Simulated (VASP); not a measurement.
# K2GaAgBr6 (Fm-3m) in VASP: single point with PBEsol

Aim: the single point of K2GaAgBr6 with PBEsol.

All numbers are computed with VASP 6.6.1; they aren't measurements. Logs are shortened: lines on timing, memory, paths and dates and some standing lists are left out, and cuts for length are marked.

## (1) The cell of the first run

It takes space group Fm-3m (No. 225, cubic). Conventional cell: a = 10.821 Å, b = 10.821 Å, c = 10.821 Å, α = 90.00°, β = 90.00°, γ = 90.00°. Within 5.0 Å of K (site symmetry -43m) lie 12 Br at 3.83 Å and 4 Ga at 4.69 Å and 4 Ag at 4.69 Å. Ga (site symmetry m-3m) has 6 Br at 2.59 Å within 3.4 Å. Ag (site symmetry m-3m) has 6 Br at 2.82 Å within 3.7 Å. Br (site symmetry 4mm) has 1 Ga at 2.59 Å and 1 Ag at 2.82 Å within 3.4 Å.

## (2) Single point, PBEsol

INCAR

```
PREC = Accurate ; ENCUT = 500
EDIFF = 1E-6 ; ISMEAR = 0
SIGMA = 0.01 ; LREAL = F
LASPH = T ; NELM = 120
ALGO = Normal ; ISIF = 2
LWAVE = F ; LCHARG = F
GGA = PS ; NBANDS = 53
GGA_COMPAT = F
```

KPOINTS

```
Automatic mesh
0
Gamma
  3 3 3
```

POSCAR

```
K2GaAgBr6
1.0
    0.0000000000      5.4106770000      5.4106770000
    5.4106770000      0.0000000000      5.4106770000
    5.4106770000      5.4106770000      0.0000000000
K Ga Ag Br
2 1 1 6
Direct
    0.7500000000      0.7500000000      0.7500000000
    0.2500000000      0.2500000000      0.2500000000
    0.0000000000      0.0000000000      0.0000000000
    0.5000000000      0.5000000000      0.5000000000
    0.7608200000      0.2391800000      0.2391800000
    0.2391800000      0.2391800000      0.7608200000
    0.2391800000      0.7608200000      0.7608200000
    0.2391800000      0.7608200000      0.2391800000
    0.7608200000      0.2391800000      0.7608200000
    0.7608200000      0.7608200000      0.2391800000
```

Potentials or basis: VASP PAW PBE potentials, release 64 (K_sv, Ga_d, Ag, Br).

Launch:

```bash
$ cat potpaw_PBE.64/K_sv/POTCAR potpaw_PBE.64/Ga_d/POTCAR potpaw_PBE.64/Ag/POTCAR potpaw_PBE.64/Br/POTCAR > POTCAR
$ mpirun -np 1 vasp_std > vasp.out
```

OUTCAR:

```text
PREC = Accurate
   ENCUT = 500
   EDIFF = 1E-6
   ISMEAR = 0
   LREAL = F
   LASPH = T
   NELM = 120
   ISIF = 2
   GGA = PS

 ion  position               nearest neighbor table
   1  0.750  0.750  0.750-
   2  0.250  0.250  0.250-
   3  0.000  0.000  0.000-   5 2.59   6 2.59   7 2.59   8 2.59   9 2.59  10 2.59
   4  0.500  0.500  0.500-   5 2.82   6 2.82   7 2.82   8 2.82   9 2.82  10 2.82
   5  0.761  0.239  0.239-   3 2.59   4 2.82
   6  0.239  0.239  0.761-   3 2.59   4 2.82
   7  0.239  0.761  0.761-   3 2.59   4 2.82
   8  0.239  0.761  0.239-   3 2.59   4 2.82
   9  0.761  0.239  0.761-   3 2.59   4 2.82
  10  0.761  0.761  0.239-   3 2.59   4 2.82

  LATTYP: Found a face centered cubic cell.
 ALAT       =    10.8213540000

  Lattice vectors:

 A1 = (   0.0000000000,   5.4106770000,   5.4106770000)
 A2 = (   5.4106770000,   0.0000000000,   5.4106770000)
 A3 = (   5.4106770000,   5.4106770000,   0.0000000000)

Analysis of symmetry for initial positions (statically):
=====================================================================
 Subroutine PRICEL returns:
 Original cell was already a primitive cell.

 Routine SETGRP: Setting up the symmetry group for a
 face centered cubic supercell.

 Subroutine GETGRP returns: Found 48 space group operations
 (whereof 48 operations were pure point group operations)
 out of a pool of 48 trial point group operations.

The static configuration has the point symmetry O_h .

Analysis of symmetry for dynamics (positions and initial velocities):
=====================================================================
 Subroutine PRICEL returns:
 Original cell was already a primitive cell.

 Routine SETGRP: Setting up the symmetry group for a
 face centered cubic supercell.

 Subroutine GETGRP returns: Found 48 space group operations
 (whereof 48 operations were pure point group operations)
 out of a pool of 48 trial point group operations.

The dynamic configuration has the point symmetry O_h .

 Subroutine INISYM returns: Found 48 space group operations
 (whereof 48 operations are pure point group operations),
 and found     1 'primitive' translations

----------------------------------------------------------------------------------------

                                     Primitive cell

  volume of cell :     316.7997

  direct lattice vectors                    reciprocal lattice vectors
     0.000000000  5.410677000  5.410677000    -0.092409878  0.092409878  0.092409878
     5.410677000  0.000000000  5.410677000     0.092409878 -0.092409878  0.092409878
     5.410677000  5.410677000  0.000000000     0.092409878  0.092409878 -0.092409878

  length of vectors
     7.651852795  7.651852795  7.651852795     0.160058603  0.160058603  0.160058603

  position of ions in fractional coordinates (direct lattice)
     0.750000000  0.750000000  0.750000000
     0.250000000  0.250000000  0.250000000
     0.000000000  0.000000000  0.000000000
     0.500000000  0.500000000  0.500000000
     0.760820000  0.239180000  0.239180000
     0.239180000  0.239180000  0.760820000
     0.239180000  0.760820000  0.760820000
     0.239180000  0.760820000  0.239180000
     0.760820000  0.239180000  0.760820000
     0.760820000  0.760820000  0.239180000

  ion indices of the primitive-cell ions
   primitive index   ion index
                 1           1
                 2           2
                 3           3
                 4           4
                 5           5
                 6           6
                 7           7
                 8           8
                 9           9
                10          10

----------------------------------------------------------------------------------------

 KPOINTS: Automatic mesh

Automatic generation of k-mesh.
 Grid dimensions read from file:
 generate k-points for:    3    3    3

 Generating k-lattice:

  Cartesian coordinates                     Fractional coordinates (reciprocal lattice)
    -0.030803293  0.030803293  0.030803293     0.333333333  0.000000000  0.000000000
     0.030803293 -0.030803293  0.030803293     0.000000000  0.333333333  0.000000000
     0.030803293  0.030803293 -0.030803293     0.000000000  0.000000000  0.333333333

  Length of vectors
     0.053352868  0.053352868  0.053352868

  Shift w.r.t. Gamma in fractional coordinates (k-lattice)
     0.000000000  0.000000000  0.000000000

 Subroutine IBZKPT returns following result:
 ===========================================

 Found      4 irreducible k-points:

 Following reciprocal coordinates:
            Coordinates               Weight
  0.000000  0.000000  0.000000      1.000000
  0.333333  0.000000  0.000000      8.000000
  0.333333  0.333333  0.000000      6.000000
 -0.333333  0.333333  0.000000     12.000000
   k-points           NKPTS =      4   k-points in BZ     NKDIM =      4   number of bands    NBANDS=     53
   number of dos      NEDOS =    301   number of ions     NIONS =     10
   total plane-waves  NPLWV = 175616
   dimension x,y,z NGX =    56 NGY =   56 NGZ =   56
   dimension x,y,z NGXF=   112 NGYF=  112 NGZF=  112
   ions per type =               2   1   1   6
   NGX,Y,Z   is equivalent  to a cutoff of  12.17, 12.17, 12.17 a.u.
   NGXF,Y,Z  is equivalent  to a cutoff of  24.33, 24.33, 24.33 a.u.
 SYSTEM =  unknown system
   PREC   = accura    normal or accurate (medium, high low for compatibility)
   ISTART =      0    job   : 0-new  1-cont  2-samecut
   ICHARG =      2    charge: 1-file 2-atom 10-const
   ISPIN  =      1    spin polarized calculation?
   LNONCOLLINEAR =      F non collinear calculations
   LSORBIT =      F    spin-orbit coupling
   LASPH  =      T    aspherical Exc in radial PAW
   ENCUT  =  500.0 eV  36.75 Ry    6.06 a.u.  13.95 13.95 13.95*2*pi/ulx,y,z
   NELM   =    120;   NELMIN=  2; NELMDL= -5     # of ELM steps
   EDIFF  = 0.1E-05   stopping-criterion for ELM
   LREAL  =      F    real-space projection
   EDIFFG = 0.1E-04   stopping-criterion for IOM
   NSW    =      0    number of steps for IOM
   IBRION =     -1    ionic relax: 0-MD 1-quasi-New 2-CG
   NFREE  =      0    steps in history (QN), initial steepest desc. (CG)
   ISIF   =      2    stress and relaxation
   ISYM   =      2    0-nonsym 1-usesym 2-fastsym
   POTIM  = 0.5000    time-step for ionic-motion
   TEBEG  =    0.0;   TEEND  =   0.0 temperature during run
   PSTRESS=    0.0 pullay stress
   NELECT =      84.0000    total number of electrons
   NUPDOWN=      -1.0000    fix difference up-down
   EMIN   =  10.00;   EMAX   =-10.00  energy-range for DOS
   EFERMI =   0.00;   METHOD = LEGACY
   ISMEAR =     0;   SIGMA  =   0.01  broadening in eV -4-tet -1-fermi 0-gaus
   EFERMI_NEDOS =   21; number of points for ismear=-14 and -15
   IALGO  =     38    algorithm
   IMIX   =      4    mixing-type and parameters
     AMIX     =   0.40;   BMIX     =  1.00
     AMIX_MAG =   1.60;   BMIX_MAG =  1.00
  volume/ion in A,a.u.               =      31.68       213.79
  Fermi-wavevector in a.u.,A,eV,Ry     =   1.051735  1.987491 15.050036  1.106146
  Thomas-Fermi vector in A             =   2.186790
   LORBIT       =      0    0 simple, 1 ext, 2 COOP (PROOUT), +10 PAW based schemes
   GGA     = PS    functional components
   LHFCALC =     F    Hartree Fock is set to
   AEXX    =    0.0000 exact exchange contribution
   IVDW    =     0    specifies the selected vdW correction
   LEPSILON=     F    determine dielectric tensor
   LRPA    =     F    only Hartree local field effects (RPA)
 non-spin polarized calculation
 Gauss-broadening in eV      SIGMA  =   0.01
  energy-cutoff  :      500.00
  volume of cell :      316.80
 maximum number of plane-waves:      8080
   NGX = 27   NGY = 27   NGZ = 27

 number of electron      84.0000004 magnetization

 Free energy of the ion-electron system (eV)
  ---------------------------------------------------
  ext. energy  EPLUGINS =         0.00000000
  ---------------------------------------------------
  free energy    TOTEN  =       -30.23047816 eV

  energy without entropy =      -30.22967603  energy(sigma->0) =      -30.23007709

 E-fermi :   0.1256     XC(G=0):  -8.2248

 val. band max:        0.1211734986   @ k =   0.0000   0.0000   0.0000
 cond. band min:       1.3203648425   @ k =   0.3333   0.0000   0.0000
 fundamental gap:      1.1991913439
 Fermi energy:         0.1255927098

 k-point     1 :       0.0000    0.0000    0.0000
  band No.  band energies     occupation
      1     -28.8463      2.00000
      2     -28.8458      2.00000
      3     -14.4132      2.00000
      4     -14.4132      2.00000
      5     -14.1613      2.00000
      6     -14.1613      2.00000
[... 45 lines left out ...]
     52       6.8262      0.00000
     53       6.8262      0.00000

 k-point     2 :       0.3333    0.0000    0.0000
  band No.  band energies     occupation
      1     -28.8462      2.00000
      2     -28.8459      2.00000
      3     -14.4166      2.00000
      4     -14.4166      2.00000
      5     -14.1613      2.00000
      6     -14.1613      2.00000
[... 45 lines left out ...]
     52       7.1927      0.00000
     53       7.3334      0.00000

 k-point     3 :       0.3333    0.3333    0.0000
  band No.  band energies     occupation
      1     -28.8462      2.00000
      2     -28.8459      2.00000
      3     -14.4276      2.00000
      4     -14.4127      2.00000
      5     -14.1613      2.00000
      6     -14.1612      2.00000
[... 45 lines left out ...]
     52       7.2382      0.00000
     53       7.4373      0.00000

 k-point     4 :      -0.3333    0.3333    0.0000
  band No.  band energies     occupation
      1     -28.8461      2.00000
      2     -28.8461      2.00000
      3     -14.4260      2.00000
      4     -14.4164      2.00000
      5     -14.1612      2.00000
      6     -14.1612      2.00000
[... 45 lines left out ...]
     52       7.3982      0.00000
     53       7.4406      0.00000

------------------------ aborting loop because EDIFF is reached ----------------------------------------

  FORCE on cell =-STRESS in cart. coord.  units (eV):
  Direction    XX          YY          ZZ          XY          YZ          ZX
  --------------------------------------------------------------------------------------
  -------------------------------------------------------------------------------------
  Total       -3.5254620     -3.5254620     -3.5254620     -0.0000000     -0.0000000     -0.0000000
  in kB      -17.8296083    -17.8296083    -17.8296083     -0.0000000     -0.0000000     -0.0000000
  external PRESSURE =     -17.8296083 kB  Pullay stress =       0.0000000 kB

 VOLUME and BASIS-vectors are now :
 -----------------------------------------------------------------------------
  energy-cutoff  :      500.00
  volume of cell :      316.80
      direct lattice vectors                 reciprocal lattice vectors
     0.000000000  5.410677000  5.410677000    -0.092409878  0.092409878  0.092409878
     5.410677000  0.000000000  5.410677000     0.092409878 -0.092409878  0.092409878
     5.410677000  5.410677000  0.000000000     0.092409878  0.092409878 -0.092409878

 POSITION                                       TOTAL-FORCE (eV/Angst)
 -----------------------------------------------------------------------------------
      8.11602      8.11602      8.11602         0.000000     -0.000000     -0.000000
      2.70534      2.70534      2.70534         0.000000      0.000000     -0.000000
      0.00000      0.00000      0.00000         0.000000      0.000000      0.000000
      5.41068      5.41068      5.41068         0.000000     -0.000000      0.000000
      2.58825      5.41068      5.41068         0.036185      0.000000      0.000000
      5.41068      5.41068      2.58825         0.000000      0.000000      0.036185
      8.23310      5.41068      5.41068        -0.036185      0.000000      0.000000
      5.41068      2.58825      5.41068         0.000000      0.036185      0.000000
      5.41068      8.23310      5.41068         0.000000     -0.036185      0.000000
      5.41068      5.41068      8.23310         0.000000      0.000000     -0.036185
 -----------------------------------------------------------------------------------
    total drift:                                0.000000      0.000000      0.000000

  FREE ENERGIE OF THE ION-ELECTRON SYSTEM (eV)
  ---------------------------------------------------
  free  energy   TOTEN  =       -30.2304781559 eV

  energy  without entropy=      -30.2296760331  energy(sigma->0) =      -30.23007709
```

Wall time 2 min (1 thread of Intel Xeon 8481C, shared host); peak memory 0.46 GiB.

What came out:

| Item | Value |
| --- | --- |
| Free energy | -30.2305 eV |
| Pressure | -1.8 GPa |
| Largest force | 0.036 eV/Å |
| Band gap on the k mesh | zero (filled and empty bands touch) |

Forces on the atoms (eV/Å):
```
K    0.000  0.000  0.000
K    0.000  0.000  0.000
Ga   0.000  0.000  0.000
Ag   0.000  0.000  0.000
Br   0.036  0.000  0.000
Br   0.000  0.000  0.036
Br  -0.036  0.000  0.000
Br   0.000  0.036  0.000
Br   0.000 -0.036  0.000
Br   0.000  0.000 -0.036
```

Caveat: the PAW data sets were made with another functional, which shifts forces and pressure a little.

The gap in the log of VASP goes by the Fermi energy; the results here count the filled bands.